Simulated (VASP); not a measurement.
Here is a VASP 6.6.1 calculation.

File INCAR:

```
SYSTEM = YSe
ALGO = Normal
EDIFF = 1E-6
ENCUT = 500
GGA = PS
GGA_COMPAT = .False.
ISIF = 2
ISMEAR = 0
LASPH = .True.
LCHARG = .True.
LELF = .True.
LREAL = .False.
LVHAR = .True.
LWAVE = .False.
NBANDS = 16
NELM = 120
PREC = Accurate
SIGMA = 0.15
```

Contents of KPOINTS:

```
k-points
0
Gamma
  14 14 14
  0 0 0
```

POSCAR

```
YSe
1.0
    0.0000000000      2.9289062500      2.9289062500
    2.8750000000      0.0539062500      2.8750000000
    2.8750000000      2.8750000000      0.0539062500
Y Se
1 1
Direct
    0.0000000000      0.0000000000      0.0000000000
    0.5000000000      0.5000000000      0.5000000000
```

Potentials or basis: VASP PAW PBE potentials, release 64 (Y_sv, Se).

Launch:

```console
$ cat potpaw_PBE.64/Y_sv/POTCAR potpaw_PBE.64/Se/POTCAR > POTCAR
$ mpirun -np 1 vasp_std > vasp.out
```

Question: What does it give for the band gap on the k mesh?

Answer: Zero (an odd number of electrons rules out a gap without spin polarisation).

Question: Predict the pressure.

Answer: -2.4 GPa.

Stress tensor (GPa, compression positive):
```
-2.47  0.00  0.00
 0.00 -2.43 -0.51
 0.00 -0.51 -2.43
```

Caveat: the cell differs from its parent crystal (strain +0.0375 x Voigt [0, 0, 0, 1, 0, 0]); the PAW data sets were made with another functional, which shifts forces and pressure a little; an odd number of electrons without spin polarisation forces a metal; a magnetic or distorted state may lie lower.

Cost: the PBEsol single point behind this (2 atoms in its input) took 3.9 min of wall time on one MPI rank of Intel Xeon Platinum 8488C (Sapphire Rapids). The host was shared, so the time is rough.
